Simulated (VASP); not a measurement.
A run of VASP 6.6.1 is set up as follows.

The input INCAR:

```
ALGO = Fast ; EDIFF = 1E-6
ENCUT = 520 ; GGA = PE
ISIF = 2 ; ISMEAR = 0
LASPH = T ; LCHARG = F
LREAL = F ; LWAVE = F
NBANDS = 30 ; NELM = 60
PREC = Accurate ; SIGMA = 0.1
```

The input KPOINTS:

```
k-points
0
Gamma
  3 3 3
```

File POSCAR:

```
Be4Au3
1.0
    4.6767610000      0.0000000000      0.0000000000
    0.0000000000      4.6767610000      0.0000000000
    0.0000000000      0.0000000000      4.6767610000
Au Be
3 4
Direct
    0.1760077113      0.1391415982      0.1345649265
    0.6426980126      0.3654706751      0.8274923606
    0.8689813313      0.6723756035      0.3608302840
    0.7935988176      0.8665300622      0.8635222112
    0.6626607603      0.1587588076      0.3409740203
    0.3699368003      0.6366731163      0.2091896507
    0.1402558309      0.2909090287      0.6336502977
```

Potentials or basis: VASP PAW PBE potentials, release 64 (Au, Be).

Command:

```sh
$ cat potpaw_PBE.64/Au/POTCAR potpaw_PBE.64/Be/POTCAR > POTCAR
$ mpirun -np 1 vasp_std > vasp.out
```

Task: Predict the band gap on the k mesh.

Result: None (metal or under the smearing width).

Task: What does it give for the pressure?

Result: -7.2 GPa.

Stress tensor (GPa, compression positive):
```
-7.22  1.27 -1.28
 1.27 -7.14 -1.28
-1.28 -1.28 -7.21
```

Caveat: the k mesh is coarse (spacing up to 0.45 Å⁻¹), so the values aren't converged. The run has no spin-orbit coupling, so splittings on Au are missing.

Timing: the PBE single point behind this (7 atoms in its input) took 62 s of wall time on one MPI rank of AMD EPYC 7R43 (Zen 3). The host was shared, so the time is rough.
